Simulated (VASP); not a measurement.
# CaC2 (Immm) in VASP: notebook

Runs on CaC2. Level: r2SCAN. Tasks: single point.

Everything below comes from runs of VASP 6.6.1. Logs are shortened: lines on timing, memory, paths and dates and some standing lists are left out, and cuts for length are marked.

### Step 1. The structure

It takes space group Immm (No. 71, orthorhombic). Conventional cell: a = 3.660 Å, b = 4.719 Å, c = 5.679 Å, α = 90.00°, β = 90.00°, γ = 90.00°. Ca (site symmetry mmm) has 8 C at 2.54 to 2.90 Å as nearest neighbours. C (site symmetry m2m) is surrounded by 1 C at 1.21 Å.

The cell comes from a database or a generator and needn't be the stable form of this composition.

### Step 2. Single point, r2SCAN

Contents of POSCAR:

```
CaC2
1.0
   -1.8300542968      2.3593272245      2.8397433051
    1.8300542968     -2.3593272245      2.8397433051
    1.8300542968      2.3593272245     -2.8397433051
Ca C
1 2
Direct
    0.0000000000      0.0000000000      0.0000000000
    0.3718310121      0.5000000000      0.8718310121
    0.6281689879      0.5000000000      0.1281689879
```

Contents of INCAR.step1:

```
ALGO = Normal ; EDIFF = 1E-4
ENCUT = 520 ; GGA = PE
ISMEAR = 0 ; LASPH = True
LCHARG = False ; LREAL = False
LWAVE = True ; NBANDS = 16
NELM = 100 ; PREC = Accurate
SIGMA = 0.05
```

Contents of INCAR.step2:

```
ALGO = Normal ; EDIFF = 1E-6
ENCUT = 520 ; ISIF = 2
ISMEAR = 0 ; ISTART = 1
LASPH = True ; LCHARG = False
LMIXTAU = True ; LREAL = False
LWAVE = False ; METAGGA = R2SCAN
NBANDS = 16 ; NELM = 100
PREC = Accurate ; SIGMA = 0.05
```

Contents of KPOINTS:

```
k-points
0
Gamma
  8 8 8
```

Potentials or basis: VASP PAW PBE potentials, release 64 (Ca_sv, C).

Launch:

```console
> cat potpaw_PBE.64/Ca_sv/POTCAR potpaw_PBE.64/C/POTCAR > POTCAR
> cp INCAR.step1 INCAR
> mpirun -np 1 vasp_std > vasp.out
> cp INCAR.step2 INCAR
> mpirun -np 1 vasp_std > vasp.out
```

OUTCAR:

```text
EDIFF = 1E-6
   ENCUT = 520
   ISIF = 2
   ISMEAR = 0
   ISTART = 1
   LASPH = True
   LREAL = False
   METAGGA = R2SCAN
   NELM = 100
   PREC = Accurate

 ion  position               nearest neighbor table
   1  0.000  0.000  0.000-   2 2.54   3 2.54   2 2.54   3 2.54
   2  0.372  0.500  0.872-   3 1.21   1 2.54   1 2.54
   3  0.628  0.500  0.128-   2 1.21   1 2.54   1 2.54

  LATTYP: Found a body centered orthorhombic cell.
 ALAT       =     3.6601085936
 B/A-ratio  =     1.2892115981
 C/A-ratio  =     1.5517262576

  Lattice vectors:

 A1 = (  -1.8300542968,   2.3593272245,   2.8397433051)
 A2 = (   1.8300542968,  -2.3593272245,   2.8397433051)
 A3 = (   1.8300542968,   2.3593272245,  -2.8397433051)

Analysis of symmetry for initial positions (statically):
=====================================================================
 Subroutine PRICEL returns:
 Original cell was already a primitive cell.

 Routine SETGRP: Setting up the symmetry group for a
 body centered orthorhombic supercell.

 Subroutine GETGRP returns: Found  8 space group operations
 (whereof  8 operations were pure point group operations)
 out of a pool of  8 trial point group operations.

The static configuration has the point symmetry D_2h.

Analysis of symmetry for dynamics (positions and initial velocities):
=====================================================================
 Subroutine PRICEL returns:
 Original cell was already a primitive cell.

 Routine SETGRP: Setting up the symmetry group for a
 body centered orthorhombic supercell.

 Subroutine GETGRP returns: Found  8 space group operations
 (whereof  8 operations were pure point group operations)
 out of a pool of  8 trial point group operations.

The dynamic configuration has the point symmetry D_2h.

 Subroutine INISYM returns: Found  8 space group operations
 (whereof  8 operations are pure point group operations),
 and found     1 'primitive' translations

----------------------------------------------------------------------------------------

                                     Primitive cell

  volume of cell :      49.0446

  direct lattice vectors                    reciprocal lattice vectors
    -1.830054297  2.359327224  2.839743305     0.000000000  0.211924821  0.176072252
     1.830054297 -2.359327224  2.839743305     0.273215937  0.000000000  0.176072252
[... 81 lines left out ...]
   ISPIN  =      1    spin polarized calculation?
   LNONCOLLINEAR =      F non collinear calculations
   LSORBIT =      F    spin-orbit coupling
   LASPH  =      T    aspherical Exc in radial PAW
   ENCUT  =  520.0 eV  38.22 Ry    6.18 a.u.   7.66  7.66  7.66*2*pi/ulx,y,z
   NELM   =    100;   NELMIN=  2; NELMDL=  0     # of ELM steps
   EDIFF  = 0.1E-05   stopping-criterion for ELM
   LREAL  =      F    real-space projection
   EDIFFG = 0.1E-04   stopping-criterion for IOM
   NSW    =      0    number of steps for IOM
   IBRION =     -1    ionic relax: 0-MD 1-quasi-New 2-CG
   NFREE  =      0    steps in history (QN), initial steepest desc. (CG)
   ISIF   =      2    stress and relaxation
   ISYM   =      2    0-nonsym 1-usesym 2-fastsym
   POTIM  = 0.5000    time-step for ionic-motion
   TEBEG  =    0.0;   TEEND  =   0.0 temperature during run
   PSTRESS=    0.0 pullay stress
   NELECT =      18.0000    total number of electrons
   NUPDOWN=      -1.0000    fix difference up-down
   EMIN   =  10.00;   EMAX   =-10.00  energy-range for DOS
   EFERMI =   0.00;   METHOD = LEGACY
   ISMEAR =     0;   SIGMA  =   0.05  broadening in eV -4-tet -1-fermi 0-gaus
   EFERMI_NEDOS =   21; number of points for ismear=-14 and -15
   IALGO  =     38    algorithm
   IMIX   =      4    mixing-type and parameters
     AMIX     =   0.40;   BMIX     =  1.00
     AMIX_MAG =   1.60;   BMIX_MAG =  1.00
  volume/ion in A,a.u.               =      16.35       110.32
  Fermi-wavevector in a.u.,A,eV,Ry     =   1.172111  2.214968 18.692272  1.373843
  Thomas-Fermi vector in A             =   2.308544
   LORBIT       =      0    0 simple, 1 ext, 2 COOP (PROOUT), +10 PAW based schemes
   METAGGA = R2SCAN    functional components
   LHFCALC =     F    Hartree Fock is set to
   AEXX    =    0.0000 exact exchange contribution
   IVDW    =     0    specifies the selected vdW correction
   LEPSILON=     F    determine dielectric tensor
   LRPA    =     F    only Hartree local field effects (RPA)
 non-spin polarized calculation
 Gauss-broadening in eV      SIGMA  =   0.05
  energy-cutoff  :      520.00
  volume of cell :       49.04
 maximum number of plane-waves:      1337
   NGX = 15   NGY = 15   NGZ = 15

 number of electron      18.0000000 magnetization

 Free energy of the ion-electron system (eV)
  ---------------------------------------------------
  ext. energy  EPLUGINS =         0.00000000
  ---------------------------------------------------
  free energy    TOTEN  =       -27.14974021 eV

  energy without entropy =      -27.14974021  energy(sigma->0) =      -27.14974021

 E-fermi :   0.9999     XC(G=0):  -9.7467

 val. band max:        0.6419860179   @ k =   0.2500  -0.2500   0.2500
 cond. band min:       3.7238566656   @ k =   0.0000   0.0000   0.0000
 fundamental gap:      3.0818706477
 Fermi energy:         0.9998977631

 k-point     1 :       0.0000    0.0000    0.0000
  band No.  band energies     occupation
      1     -39.4130      2.00000
      2     -19.5723      2.00000
      3     -19.5624      2.00000
      4     -19.4047      2.00000
      5     -12.5925      2.00000
      6      -1.7559      2.00000
[... 433 lines left out ...]
      3     -19.5814      2.00000
      4     -19.5529      2.00000
      5     -12.1962      2.00000
      6      -2.8608      2.00000
[... 8 lines left out ...]
     15       9.5510      0.00000
     16      10.4852      0.00000

 [... further k-points ...]
[... 5 lines left out ...]
  --------------------------------------------------------------------------------------
  -------------------------------------------------------------------------------------
  Total        1.3942218      5.7259621     -1.5068406      0.0000000      0.0000000      0.0000000
  in kB       45.5461030    187.0543544    -49.2251074      0.0000000      0.0000000      0.0000000
  external PRESSURE =      61.1251167 kB  Pullay stress =       0.0000000 kB

 VOLUME and BASIS-vectors are now :
 -----------------------------------------------------------------------------
  energy-cutoff  :      520.00
  volume of cell :       49.04
      direct lattice vectors                 reciprocal lattice vectors
    -1.830054297  2.359327224  2.839743305     0.000000000  0.211924821  0.176072252
     1.830054297 -2.359327224  2.839743305     0.273215937  0.000000000  0.176072252
     1.830054297  2.359327224 -2.839743305     0.273215937  0.211924821  0.000000000

 POSITION                                       TOTAL-FORCE (eV/Angst)
 -----------------------------------------------------------------------------------
      0.00000      0.00000      0.00000        -0.000000      0.000000      0.000000
      1.83005      1.75454      0.00000         0.000000     -3.451466     -0.000000
     -0.00000      0.60479      2.83974         0.000000      3.451466     -0.000000
 -----------------------------------------------------------------------------------
    total drift:                                0.000000     -0.000000     -0.000000

  FREE ENERGIE OF THE ION-ELECTRON SYSTEM (eV)
  ---------------------------------------------------
  free  energy   TOTEN  =       -27.1497402054 eV

  energy  without entropy=      -27.1497402054  energy(sigma->0) =      -27.14974021
```

OUTCAR.step1:

```text
EDIFF = 1E-4
   ENCUT = 520
   GGA = PE
   ISMEAR = 0
[... 684 lines left out ...]
      0.00000      0.00000      0.00000        -0.000000     -0.000000      0.000000
      1.83005      1.75454      0.00000         0.000000     -4.021939      0.000000
     -0.00000      0.60479      2.83974         0.000000      4.021939     -0.000000
 -----------------------------------------------------------------------------------
    total drift:                                0.000000     -0.000000     -0.000000

  FREE ENERGIE OF THE ION-ELECTRON SYSTEM (eV)
  ---------------------------------------------------
  free  energy   TOTEN  =       -20.1573388768 eV

  energy  without entropy=      -20.1573388768  energy(sigma->0) =      -20.15733888
```

OSZICAR.step1:

```text
N       E                     dE             d eps       ncg     rms          rms(c)
DAV:   1     0.118600365685E+03    0.11860E+03   -0.88622E+03  3040   0.106E+03
DAV:   2    -0.172298817948E+02   -0.13583E+03   -0.13027E+03  3848   0.267E+02
DAV:   3    -0.231523420818E+02   -0.59225E+01   -0.58987E+01  4160   0.556E+01
DAV:   4    -0.233953976198E+02   -0.24306E+00   -0.24298E+00  4672   0.929E+00
DAV:   5    -0.233976116750E+02   -0.22141E-02   -0.22140E-02  4088   0.937E-01    0.972E+00
DAV:   6    -0.203665007088E+02    0.30311E+01   -0.58839E+00  3528   0.129E+01    0.457E+00
DAV:   7    -0.201519714385E+02    0.21453E+00   -0.17333E+00  4280   0.678E+00    0.197E+00
DAV:   8    -0.201693876849E+02   -0.17416E-01   -0.29072E-01  3864   0.337E+00    0.569E-01
DAV:   9    -0.201560256294E+02    0.13362E-01   -0.60530E-02  3856   0.145E+00    0.152E-01
DAV:  10    -0.201572241298E+02   -0.11985E-02   -0.65578E-03  4640   0.461E-01    0.113E-01
DAV:  11    -0.201573570789E+02   -0.13295E-03   -0.32373E-04  3832   0.116E-01    0.520E-02
DAV:  12    -0.201573388768E+02    0.18202E-04   -0.30274E-04  3848   0.115E-01
   1 F= -.20157339E+02 E0= -.20157339E+02  d E =-.355648E-11
```

Run time: 93 s. Hardware: 1 thread of Intel Xeon 6975P-C (Granite Rapids), shared host; peak memory 0.23 GiB.

What came out:

| Property | Result |
| --- | --- |
| Free energy | -27.1497 eV |
| Pressure | 6.1 GPa |
| Largest force | 3.451 eV/Å |
| Band gap on the k mesh | 3.08 eV, indirect (least direct gap 3.40 eV) |

Forces in eV/Å, atoms in the order of the input:
```
Ca   0.000  0.000  0.000
C    0.000 -3.451  0.000
C    0.000  3.451  0.000
```

Stress tensor (GPa, compression positive):
```
 4.55  0.00  0.00
 0.00 18.71  0.00
 0.00  0.00 -4.92
```

Caveat: the standard files for N, O and F lose accuracy on very short bonds; the PAW data sets were made with another functional, which shifts forces and pressure a little. r2SCAN opens gaps a little over a GGA but as a rule still falls short of measured ones.

### Step 3. Single point, r2SCAN

Contents of POSCAR:

```
CaC2
1.0
   -1.7777381330      2.2918806194      3.0093413892
    1.7777381330     -2.2918806194      3.0093413892
    1.7777381330      2.2918806194     -3.0093413892
Ca C
1 2
Direct
    0.0000000000      0.0000000000      0.0000000000
    0.3718310121      0.5000000000      0.8718310121
    0.6281689879      0.5000000000      0.1281689879
```

Contents of INCAR.step1:

```
PREC = Accurate ; ENCUT = 520
ISMEAR = 0 ; SIGMA = 0.05
LREAL = F ; LASPH = T
NELM = 100 ; NBANDS = 16
GGA = PE ; ALGO = Normal
EDIFF = 1E-4 ; LWAVE = T
LCHARG = F
```

Contents of INCAR.step2:

```
PREC = Accurate ; ENCUT = 520
EDIFF = 1E-6 ; ISMEAR = 0
SIGMA = 0.05 ; LREAL = F
LASPH = T ; NELM = 100
ALGO = Normal ; ISIF = 2
LWAVE = F ; LCHARG = F
METAGGA = R2SCAN ; LMIXTAU = T
NBANDS = 16 ; ISTART = 1
```

Contents of KPOINTS:

```
regular mesh
0
Gamma
  8 8 8
```

Potentials or basis: VASP PAW PBE potentials, release 64 (Ca_sv, C).

Launch:

```console
> cat potpaw_PBE.64/Ca_sv/POTCAR potpaw_PBE.64/C/POTCAR > POTCAR
> cp INCAR.step1 INCAR
> mpirun -np 1 vasp_std > vasp.out
> cp INCAR.step2 INCAR
> mpirun -np 1 vasp_std > vasp.out
```

It took 90 s on 1 thread of Intel Xeon 6975P-C (Granite Rapids), shared host; peak memory 0.23 GiB.

The run converged. Its results:

```yaml
Free_energy: -26.7295 eV
Pressure: 13.5 GPa
Largest_force: 7.013 eV/Å
Band_gap_on_the_k_mesh: 3.14 eV, indirect (least direct gap 3.78 eV)
```

Forces on the atoms (eV/Å):
```
Ca   0.000  0.000  0.000
C    0.000 -7.013  0.000
C    0.000  7.013  0.000
```

Stress tensor (GPa, compression positive):
```
 9.81  0.00  0.00
 0.00 37.70  0.00
 0.00  0.00 -7.04
```

Levels at points of the mesh, in eV from the valence-band top:
| k point | band 6 | band 7 | band 8 | band 9 | band 10 | band 11 | band 12 | band 13 |
| --- | --- | --- | --- | --- | --- | --- | --- | --- |
| (0.00, 0.00, 0.00) | -2.42 | -2.29 | -0.86 | -0.45 | 3.34 | 4.52 | 5.25 | 6.44 |
| (0.50, 0.00, 0.00) | -4.44 | -1.79 | -1.13 | -0.09 | 5.19 | 6.22 | 7.24 | 7.73 |
| (0.00, 0.50, 0.00) | -3.42 | -2.91 | -1.50 | -0.78 | 5.93 | 6.54 | 7.07 | 8.12 |
| (0.50, 0.50, 0.00) | -3.25 | -1.83 | -1.34 | -0.87 | 3.14 | 4.54 | 7.09 | 7.66 |
| (0.50, 0.50, 0.50) | -3.01 | -2.55 | -1.60 | -0.76 | 5.02 | 5.11 | 7.53 | 8.12 |

Caveat: the standard files for N, O and F lose accuracy on very short bonds; the PAW data sets were made with another functional, which shifts forces and pressure a little.

### Step 4. Single point, r2SCAN

Contents of POSCAR:

```
CaC2
1.0
   -1.9942911486      2.5710632787      2.3912771359
    1.9942911486     -2.5710632787      2.3912771359
    1.9942911486      2.5710632787     -2.3912771359
Ca C
1 2
Direct
    0.0000000000      0.0000000000      0.0000000000
    0.3718310121      0.5000000000      0.8718310121
    0.6281689879      0.5000000000      0.1281689879
```

Contents of INCAR.step1:

```
ALGO = Normal
EDIFF = 1E-4
ENCUT = 520
GGA = PE
ISMEAR = 0
LASPH = T
LCHARG = F
LREAL = F
LWAVE = T
NBANDS = 16
NELM = 100
PREC = Accurate
SIGMA = 0.05
```

Contents of INCAR.step2:

```
ALGO = Normal
EDIFF = 1E-6
ENCUT = 520
ISIF = 2
ISMEAR = 0
ISTART = 1
LASPH = T
LCHARG = F
LMIXTAU = T
LREAL = F
LWAVE = F
METAGGA = R2SCAN
NBANDS = 16
NELM = 100
PREC = Accurate
SIGMA = 0.05
```

Contents of KPOINTS:

```
k-points
0
Gamma
  8 8 8
```

Potentials or basis: VASP PAW PBE potentials, release 64 (Ca_sv, C).

Launch:

```console
> cat potpaw_PBE.64/Ca_sv/POTCAR potpaw_PBE.64/C/POTCAR > POTCAR
> cp INCAR.step1 INCAR
> mpirun -np 1 vasp_std > vasp.out
> cp INCAR.step2 INCAR
> mpirun -np 1 vasp_std > vasp.out
```

OUTCAR:

```text
EDIFF = 1E-6
   ENCUT = 520
   ISIF = 2
   ISMEAR = 0
   ISTART = 1
   LASPH = T
   LREAL = F
   METAGGA = R2SCAN
   NELM = 100
   PREC = Accurate

 ion  position               nearest neighbor table
   1  0.000  0.000  0.000-   3 2.48   2 2.48   3 2.48   2 2.48
   2  0.372  0.500  0.872-   3 1.32   1 2.48   1 2.48
   3  0.628  0.500  0.128-   2 1.32   1 2.48   1 2.48

  LATTYP: Found a body centered orthorhombic cell.
 ALAT       =     3.9885822972
[... 635 lines left out ...]
      4     -19.4255      2.00000
      5     -11.6443      2.00000
      6      -3.4310      2.00000
[... 8 lines left out ...]
     15       9.3579      0.00000
     16      10.5605      0.00000

 [... further k-points ...]
[... 5 lines left out ...]
  --------------------------------------------------------------------------------------
  -------------------------------------------------------------------------------------
  Total       -1.2263106     -6.8133443      6.2301309      0.0000000      0.0000000      0.0000000
  in kB      -40.0608185   -222.5766958    203.5244199      0.0000000      0.0000000      0.0000000
  external PRESSURE =     -19.7043648 kB  Pullay stress =       0.0000000 kB

 VOLUME and BASIS-vectors are now :
 -----------------------------------------------------------------------------
  energy-cutoff  :      520.00
  volume of cell :       49.04
      direct lattice vectors                 reciprocal lattice vectors
    -1.994291149  2.571063279  2.391277136     0.000000000  0.194472071  0.209093288
     1.994291149 -2.571063279  2.391277136     0.250715649  0.000000000  0.209093288
     1.994291149  2.571063279 -2.391277136     0.250715649  0.194472071  0.000000000

 POSITION                                       TOTAL-FORCE (eV/Angst)
 -----------------------------------------------------------------------------------
      0.00000      0.00000      0.00000        -0.000000      0.000000      0.000000
      1.99429      1.91200      0.00000         0.000000      4.045588     -0.000000
     -0.00000      0.65906      2.39128         0.000000     -4.045588     -0.000000
 -----------------------------------------------------------------------------------
    total drift:                                0.000000      0.000000     -0.000000

  FREE ENERGIE OF THE ION-ELECTRON SYSTEM (eV)
  ---------------------------------------------------
  free  energy   TOTEN  =       -26.7970411462 eV

  energy  without entropy=      -26.7970411462  energy(sigma->0) =      -26.79704115
```

OSZICAR.step1:

```text
N       E                     dE             d eps       ncg     rms          rms(c)
DAV:   1     0.117621315730E+03    0.11762E+03   -0.88901E+03  3040   0.107E+03
DAV:   2    -0.162562659107E+02   -0.13388E+03   -0.12868E+03  3928   0.267E+02
DAV:   3    -0.218079102349E+02   -0.55516E+01   -0.55295E+01  3968   0.541E+01
DAV:   4    -0.220665855285E+02   -0.25868E+00   -0.25854E+00  4952   0.952E+00
DAV:   5    -0.220684360782E+02   -0.18505E-02   -0.18504E-02  3960   0.850E-01    0.806E+00
DAV:   6    -0.200339990075E+02    0.20344E+01   -0.39857E+00  3344   0.107E+01    0.381E+00
DAV:   7    -0.198709362478E+02    0.16306E+00   -0.12031E+00  4280   0.572E+00    0.157E+00
DAV:   8    -0.198831901364E+02   -0.12254E-01   -0.16648E-01  3840   0.270E+00    0.398E-01
DAV:   9    -0.198783622157E+02    0.48279E-02   -0.46739E-02  3808   0.129E+00    0.167E-01
DAV:  10    -0.198785393955E+02   -0.17718E-03   -0.42348E-03  4216   0.386E-01    0.902E-02
DAV:  11    -0.198786047960E+02   -0.65400E-04   -0.22347E-04  4104   0.978E-02
   1 F= -.19878605E+02 E0= -.19878605E+02  d E =-.132781E-18
```

It took 2.1 min on 1 thread of Intel Xeon 6975P-C (Granite Rapids), shared host; peak memory 0.22 GiB.

What came out:

* Free energy: -26.7970 eV
* Pressure: -2.0 GPa
* Largest force: 4.046 eV/Å
* Band gap on the k mesh: 2.21 eV, indirect (least direct gap 2.25 eV)

Forces in eV/Å, atoms in the order of the input:
```
Ca   0.000  0.000  0.000
C    0.000  4.046  0.000
C    0.000 -4.046  0.000
```

Levels at points of the mesh, in eV from the valence-band top:
```csv
k point,band 5,band 6,band 7,band 8,band 9,band 10,band 11,band 12,band 13,band 14
"(0.00, 0.00, 0.00)",-12.94,-2.76,-2.11,-0.07,-0.04,2.21,3.56,6.42,6.90,7.92
"(0.50, 0.00, 0.00)",-12.25,-4.66,-1.69,-0.95,-0.29,5.06,6.01,6.04,7.96,7.98
"(0.00, 0.50, 0.00)",-12.19,-3.92,-2.73,-1.14,-0.76,4.07,7.38,7.41,7.80,8.00
"(0.50, 0.50, 0.00)",-12.65,-4.00,-1.09,-0.70,-0.66,2.84,4.43,7.29,8.01,8.79
"(0.50, 0.50, 0.50)",-12.56,-4.20,-1.53,-0.96,-0.61,5.06,5.67,5.91,7.85,9.18
```

Caveat: the PAW data sets were made with another functional, which shifts forces and pressure a little. r2SCAN opens gaps a little over a GGA but as a rule still falls short of measured ones.

(Part 1 of 2 ends here.)
